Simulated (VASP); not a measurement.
# Cs2KPbF6 (Fm-3m) in VASP: single point with r2SCAN

Aim: the single point of Cs2KPbF6 with r2SCAN.

Program: VASP 6.6.1. These are calculated values, not measurements. Logs are shortened: lines on timing, memory, paths and dates and some standing lists are left out, and cuts for length are marked.

## (1) The cell of the first run

The structure is cubic, space group Fm-3m (No. 225). The conventional cell has a = 9.727 Å, b = 9.727 Å, c = 9.727 Å, α = 90.00°, β = 90.00°, γ = 90.00°. Within 3.4 Å of K (site symmetry m-3m) lie 6 F at 2.59 Å. Cs (site symmetry -43m) has 12 F at 3.44 Å and 4 K at 4.21 Å and 4 Pb at 4.21 Å within 4.5 Å. Pb (site symmetry m-3m) has 6 F at 2.27 Å within 3.0 Å. Within 3.0 Å of F (site symmetry 4mm) lie 1 Pb at 2.27 Å and 1 K at 2.59 Å.

## (2) Single point, r2SCAN

Contents of POSCAR:

```
Cs2KPbF6
1.0
    0.0000000000      4.8635190000      4.8635190000
    4.8635190000      0.0000000000      4.8635190000
    4.8635190000      4.8635190000      0.0000000000
K Cs Pb F
1 2 1 6
Direct
    0.5000000000      0.5000000000      0.5000000000
    0.2500000000      0.2500000000      0.2500000000
    0.7500000000      0.7500000000      0.7500000000
    0.0000000000      0.0000000000      0.0000000000
    0.2334980001      0.7665019999      0.7665019999
    0.2334980001      0.7665019999      0.2334980001
    0.7665019999      0.2334980001      0.7665019999
    0.7665019999      0.7665019999      0.2334980001
    0.2334980001      0.2334980001      0.7665019999
    0.7665019999      0.2334980001      0.2334980001
```

Contents of INCAR.step1:

```
PREC     = Accurate       # precision mode
ENCUT    = 520            # plane-wave cutoff, eV
ISMEAR   = -1             # smearing method
SIGMA    = 0.15           # smearing width, eV
LREAL    = False          # projectors in reciprocal space
LASPH    = True           # aspherical terms in the spheres
NELM     = 80             # most SCF steps
NBANDS   = 52             # bands
GGA      = PE             # functional
ALGO     = Normal         # electronic algorithm
EDIFF    = 1E-4           # SCF threshold, eV
LWAVE    = True           # write WAVECAR
LCHARG   = False          # write CHGCAR
```

Contents of INCAR.step2:

```
PREC     = Accurate       # precision mode
ENCUT    = 520            # plane-wave cutoff, eV
EDIFF    = 1E-6           # SCF threshold, eV
ISMEAR   = -1             # smearing method
SIGMA    = 0.15           # smearing width, eV
LREAL    = False          # projectors in reciprocal space
LASPH    = True           # aspherical terms in the spheres
NELM     = 80             # most SCF steps
ALGO     = Normal         # electronic algorithm
ISIF     = 2              # what is computed and relaxed
LWAVE    = False          # write WAVECAR
LCHARG   = False          # write CHGCAR
METAGGA  = R2SCAN         # meta-GGA
LMIXTAU  = True         
NBANDS   = 52             # bands
ISTART   = 1
```

Contents of KPOINTS:

```
Automatic mesh
0
Gamma
  4 4 4
```

Potentials or basis: VASP PAW PBE potentials, release 64 (K_sv, Cs_sv, Pb_d, F).

Run with:

```console
> cat potpaw_PBE.64/K_sv/POTCAR potpaw_PBE.64/Cs_sv/POTCAR potpaw_PBE.64/Pb_d/POTCAR potpaw_PBE.64/F/POTCAR > POTCAR
> cp INCAR.step1 INCAR
> mpirun -np 1 vasp_std > vasp.out
> cp INCAR.step2 INCAR
> mpirun -np 1 vasp_std > vasp.out
```

OUTCAR:

```text
PREC = Accurate
   ENCUT = 520
   EDIFF = 1E-6
   ISMEAR = -1
   LREAL = False
   LASPH = True
   NELM = 80
   ISIF = 2
   METAGGA = R2SCAN
   ISTART = 1

 ion  position               nearest neighbor table
   1  0.500  0.500  0.500-   5 2.59   6 2.59   7 2.59   8 2.59   9 2.59  10 2.59
   2  0.250  0.250  0.250-
   3  0.750  0.750  0.750-
   4  0.000  0.000  0.000-   5 2.27   6 2.27   7 2.27   8 2.27   9 2.27  10 2.27
   5  0.233  0.767  0.767-   4 2.27   1 2.59
   6  0.233  0.767  0.233-   4 2.27   1 2.59
   7  0.767  0.233  0.767-   4 2.27   1 2.59
   8  0.767  0.767  0.233-   4 2.27   1 2.59
   9  0.233  0.233  0.767-   4 2.27   1 2.59
  10  0.767  0.233  0.233-   4 2.27   1 2.59

  LATTYP: Found a face centered cubic cell.
 ALAT       =     9.7270380000

  Lattice vectors:

 A1 = (   0.0000000000,   4.8635190000,   4.8635190000)
 A2 = (   4.8635190000,   0.0000000000,   4.8635190000)
 A3 = (   4.8635190000,   4.8635190000,   0.0000000000)

Analysis of symmetry for initial positions (statically):
=====================================================================
 Subroutine PRICEL returns:
 Original cell was already a primitive cell.

 Routine SETGRP: Setting up the symmetry group for a
 face centered cubic supercell.

 Subroutine GETGRP returns: Found 48 space group operations
 (whereof 48 operations were pure point group operations)
 out of a pool of 48 trial point group operations.

The static configuration has the point symmetry O_h .

Analysis of symmetry for dynamics (positions and initial velocities):
=====================================================================
 Subroutine PRICEL returns:
 Original cell was already a primitive cell.

 Routine SETGRP: Setting up the symmetry group for a
 face centered cubic supercell.

 Subroutine GETGRP returns: Found 48 space group operations
 (whereof 48 operations were pure point group operations)
 out of a pool of 48 trial point group operations.

The dynamic configuration has the point symmetry O_h .

 Subroutine INISYM returns: Found 48 space group operations
 (whereof 48 operations are pure point group operations),
 and found     1 'primitive' translations

----------------------------------------------------------------------------------------

                                     Primitive cell

  volume of cell :     230.0816

  direct lattice vectors                    reciprocal lattice vectors
     0.000000000  4.863519000  4.863519000    -0.102806219  0.102806219  0.102806219
     4.863519000  0.000000000  4.863519000     0.102806219 -0.102806219  0.102806219
     4.863519000  4.863519000  0.000000000     0.102806219  0.102806219 -0.102806219

  length of vectors
     6.878054531  6.878054531  6.878054531     0.178065595  0.178065595  0.178065595

  position of ions in fractional coordinates (direct lattice)
     0.500000000  0.500000000  0.500000000
     0.250000000  0.250000000  0.250000000
     0.750000000  0.750000000  0.750000000
     0.000000000  0.000000000  0.000000000
     0.233498000  0.766502000  0.766502000
     0.233498000  0.766502000  0.233498000
     0.766502000  0.233498000  0.766502000
     0.766502000  0.766502000  0.233498000
     0.233498000  0.233498000  0.766502000
     0.766502000  0.233498000  0.233498000

  ion indices of the primitive-cell ions
   primitive index   ion index
                 1           1
                 2           2
                 3           3
                 4           4
                 5           5
                 6           6
                 7           7
                 8           8
                 9           9
                10          10

----------------------------------------------------------------------------------------

 KPOINTS: Automatic mesh

Automatic generation of k-mesh.
 Grid dimensions read from file:
 generate k-points for:    4    4    4

 Generating k-lattice:

  Cartesian coordinates                     Fractional coordinates (reciprocal lattice)
    -0.025701555  0.025701555  0.025701555     0.250000000  0.000000000  0.000000000
     0.025701555 -0.025701555  0.025701555     0.000000000  0.250000000  0.000000000
     0.025701555  0.025701555 -0.025701555     0.000000000  0.000000000  0.250000000

  Length of vectors
     0.044516399  0.044516399  0.044516399

  Shift w.r.t. Gamma in fractional coordinates (k-lattice)
     0.000000000  0.000000000  0.000000000

 Subroutine IBZKPT returns following result:
 ===========================================

 Found      8 irreducible k-points:

 Following reciprocal coordinates:
            Coordinates               Weight
  0.000000  0.000000  0.000000      1.000000
  0.250000  0.000000  0.000000      8.000000
  0.500000  0.000000  0.000000      4.000000
  0.250000  0.250000  0.000000      6.000000
  0.500000  0.250000  0.000000     24.000000
 -0.250000  0.250000  0.000000     12.000000
  0.500000  0.500000  0.000000      3.000000
 -0.250000  0.500000  0.250000      6.000000
   k-points           NKPTS =      8   k-points in BZ     NKDIM =      8   number of bands    NBANDS=     52
   number of dos      NEDOS =    301   number of ions     NIONS =     10
   total plane-waves  NPLWV = 157464
   dimension x,y,z NGX =    54 NGY =   54 NGZ =   54
   dimension x,y,z NGXF=   108 NGYF=  108 NGZF=  108
   ions per type =               1   2   1   6
   NGX,Y,Z   is equivalent  to a cutoff of  13.05, 13.05, 13.05 a.u.
   NGXF,Y,Z  is equivalent  to a cutoff of  26.10, 26.10, 26.10 a.u.
 SYSTEM =  unknown system
   PREC   = accura    normal or accurate (medium, high low for compatibility)
   ISTART =      1    job   : 0-new  1-cont  2-samecut
   ICHARG =      0    charge: 1-file 2-atom 10-const
   ISPIN  =      1    spin polarized calculation?
   LNONCOLLINEAR =      F non collinear calculations
   LSORBIT =      F    spin-orbit coupling
   LASPH  =      T    aspherical Exc in radial PAW
   ENCUT  =  520.0 eV  38.22 Ry    6.18 a.u.  12.79 12.79 12.79*2*pi/ulx,y,z
   NELM   =     80;   NELMIN=  2; NELMDL=  0     # of ELM steps
   EDIFF  = 0.1E-05   stopping-criterion for ELM
   LREAL  =      F    real-space projection
   EDIFFG = 0.1E-04   stopping-criterion for IOM
   NSW    =      0    number of steps for IOM
   IBRION =     -1    ionic relax: 0-MD 1-quasi-New 2-CG
   NFREE  =      0    steps in history (QN), initial steepest desc. (CG)
   ISIF   =      2    stress and relaxation
   ISYM   =      2    0-nonsym 1-usesym 2-fastsym
   POTIM  = 0.5000    time-step for ionic-motion
   TEBEG  =    0.0;   TEEND  =   0.0 temperature during run
   PSTRESS=    0.0 pullay stress
   NELECT =      83.0000    total number of electrons
   NUPDOWN=      -1.0000    fix difference up-down
   EMIN   =  10.00;   EMAX   =-10.00  energy-range for DOS
   EFERMI =   0.00;   METHOD = LEGACY
   ISMEAR =    -1;   SIGMA  =   0.15  broadening in eV -4-tet -1-fermi 0-gaus
   EFERMI_NEDOS =   21; number of points for ismear=-14 and -15
   IALGO  =     38    algorithm
   IMIX   =      4    mixing-type and parameters
     AMIX     =   0.40;   BMIX     =  1.00
     AMIX_MAG =   1.60;   BMIX_MAG =  1.00
  volume/ion in A,a.u.               =      23.01       155.27
  Fermi-wavevector in a.u.,A,eV,Ry     =   1.165396  2.202279 18.478728  1.358148
  Thomas-Fermi vector in A             =   2.301922
   LORBIT       =      0    0 simple, 1 ext, 2 COOP (PROOUT), +10 PAW based schemes
   METAGGA = R2SCAN    functional components
   LHFCALC =     F    Hartree Fock is set to
   AEXX    =    0.0000 exact exchange contribution
   IVDW    =     0    specifies the selected vdW correction
   LEPSILON=     F    determine dielectric tensor
   LRPA    =     F    only Hartree local field effects (RPA)
 non-spin polarized calculation
  energy-cutoff  :      520.00
  volume of cell :      230.08
 maximum number of plane-waves:      6230
 NGX is ok and might be reduce to    54
   NGX = 25   NGY = 25   NGZ = 25

 number of electron      82.9999993 magnetization

 Free energy of the ion-electron system (eV)
  ---------------------------------------------------
  ext. energy  EPLUGINS =         0.00000000
  ---------------------------------------------------
  free energy    TOTEN  =      -158.02580355 eV

  energy without entropy =     -157.82391097  energy(sigma->0) =     -157.92485726

 E-fermi :   0.1125     XC(G=0):  -8.6669

 val. band max:        0.0800797528   @ k =   0.5000   0.5000   0.0000
 cond. band min:       0.1383972729   @ k =  -0.2500   0.5000   0.2500
 fundamental gap:      0.0583175201
 Fermi energy:         0.1124709682

 k-point     1 :       0.0000    0.0000    0.0000
  band No.  band energies     occupation
      1     -29.1203      2.00000
      2     -23.2437      2.00000
      3     -23.1160      2.00000
      4     -23.1160      2.00000
      5     -23.0685      2.00000
      6     -23.0685      2.00000
[... 44 lines left out ...]
     51       7.8377      0.00000
     52       9.1273      0.00000

 k-point     2 :       0.2500    0.0000    0.0000
  band No.  band energies     occupation
      1     -29.1202      2.00000
      2     -23.2438      2.00000
      3     -23.1245      2.00000
      4     -23.1245      2.00000
      5     -23.0653      2.00000
      6     -23.0597      2.00000
[... 44 lines left out ...]
     51       7.8790      0.00000
     52       8.1615      0.00000
[... 273 lines left out ...]
     51       8.2073      0.00000
     52       8.2229      0.00000

 k-point     8 :      -0.2500    0.5000    0.2500
  band No.  band energies     occupation
      1     -29.1201      2.00000
      2     -23.2296      2.00000
      3     -23.1251      2.00000
      4     -23.1176      2.00000
      5     -23.0730      2.00000
      6     -23.0730      2.00000
[... 44 lines left out ...]
     51       7.7470      0.00000
     52       7.7734      0.00000

------------------------ aborting loop because EDIFF is reached ----------------------------------------

  FORCE on cell =-STRESS in cart. coord.  units (eV):
  Direction    XX          YY          ZZ          XY          YZ          ZX
  --------------------------------------------------------------------------------------
  -------------------------------------------------------------------------------------
  Total       -2.9207353     -2.9207353     -2.9207353     -0.0000000     -0.0000000     -0.0000000
  in kB      -20.3385946    -20.3385946    -20.3385946     -0.0000000     -0.0000000     -0.0000000
  external PRESSURE =     -20.3385946 kB  Pullay stress =       0.0000000 kB

 VOLUME and BASIS-vectors are now :
 -----------------------------------------------------------------------------
  energy-cutoff  :      520.00
  volume of cell :      230.08
      direct lattice vectors                 reciprocal lattice vectors
     0.000000000  4.863519000  4.863519000    -0.102806219  0.102806219  0.102806219
     4.863519000  0.000000000  4.863519000     0.102806219 -0.102806219  0.102806219
     4.863519000  4.863519000  0.000000000     0.102806219  0.102806219 -0.102806219

 POSITION                                       TOTAL-FORCE (eV/Angst)
 -----------------------------------------------------------------------------------
      4.86352      4.86352      4.86352         0.000000      0.000000     -0.000000
      2.43176      2.43176      2.43176         0.000000      0.000000     -0.000000
      7.29528      7.29528      7.29528        -0.000000      0.000000     -0.000000
      0.00000      0.00000      0.00000         0.000000      0.000000     -0.000000
      7.45579      4.86352      4.86352         0.153429      0.000000     -0.000000
      4.86352      2.27124      4.86352         0.000000     -0.153429     -0.000000
      4.86352      7.45579      4.86352         0.000000      0.153429     -0.000000
      4.86352      4.86352      7.45579         0.000000      0.000000      0.153429
      4.86352      4.86352      2.27124         0.000000      0.000000     -0.153429
      2.27124      4.86352      4.86352        -0.153429      0.000000     -0.000000
 -----------------------------------------------------------------------------------
    total drift:                                0.000000      0.000000     -0.000000

  FREE ENERGIE OF THE ION-ELECTRON SYSTEM (eV)
  ---------------------------------------------------
  free  energy   TOTEN  =      -158.0258035532 eV

  energy  without entropy=     -157.8239109743  energy(sigma->0) =     -157.92485726
```

Run time: 7.4 min. Hardware: 1 thread of AMD EPYC 7R13 (Zen 3), shared host; peak memory 0.45 GiB.

What came out:

```yaml
Free_energy: -158.0258 eV
Pressure: -2.0 GPa
Largest_force: 0.153 eV/Å
Band_gap_on_the_k_mesh: zero (an odd number of electrons rules out a gap without spin polarisation)
```

Forces in eV/Å, atoms in the order of the input:
```
K    0.000  0.000  0.000
Cs   0.000  0.000  0.000
Cs   0.000  0.000  0.000
Pb   0.000  0.000  0.000
F    0.153  0.000  0.000
F    0.000 -0.153  0.000
F    0.000  0.153  0.000
F    0.000  0.000  0.153
F    0.000  0.000 -0.153
F   -0.153  0.000  0.000
```

Levels at points of the mesh, in eV from the Fermi level:
```tsv
k point	band 39	band 40	band 41	band 42	band 43	band 44
(0.00, 0.00, 0.00)	-3.01	-3.01	-3.01	-0.29	5.20	5.43
(0.50, 0.00, 0.00)	-3.09	-3.07	-3.07	0.09	5.27	5.94
(0.50, 0.50, 0.00)	-3.20	-3.20	-3.02	-0.03	5.26	6.37
```

Caveat: the PAW data sets were made with another functional, which shifts forces and pressure a little; spin-orbit coupling is left out, which moves the levels of the heavy elements; an odd number of electrons without spin polarisation forces a metal; a magnetic or distorted state may lie lower.
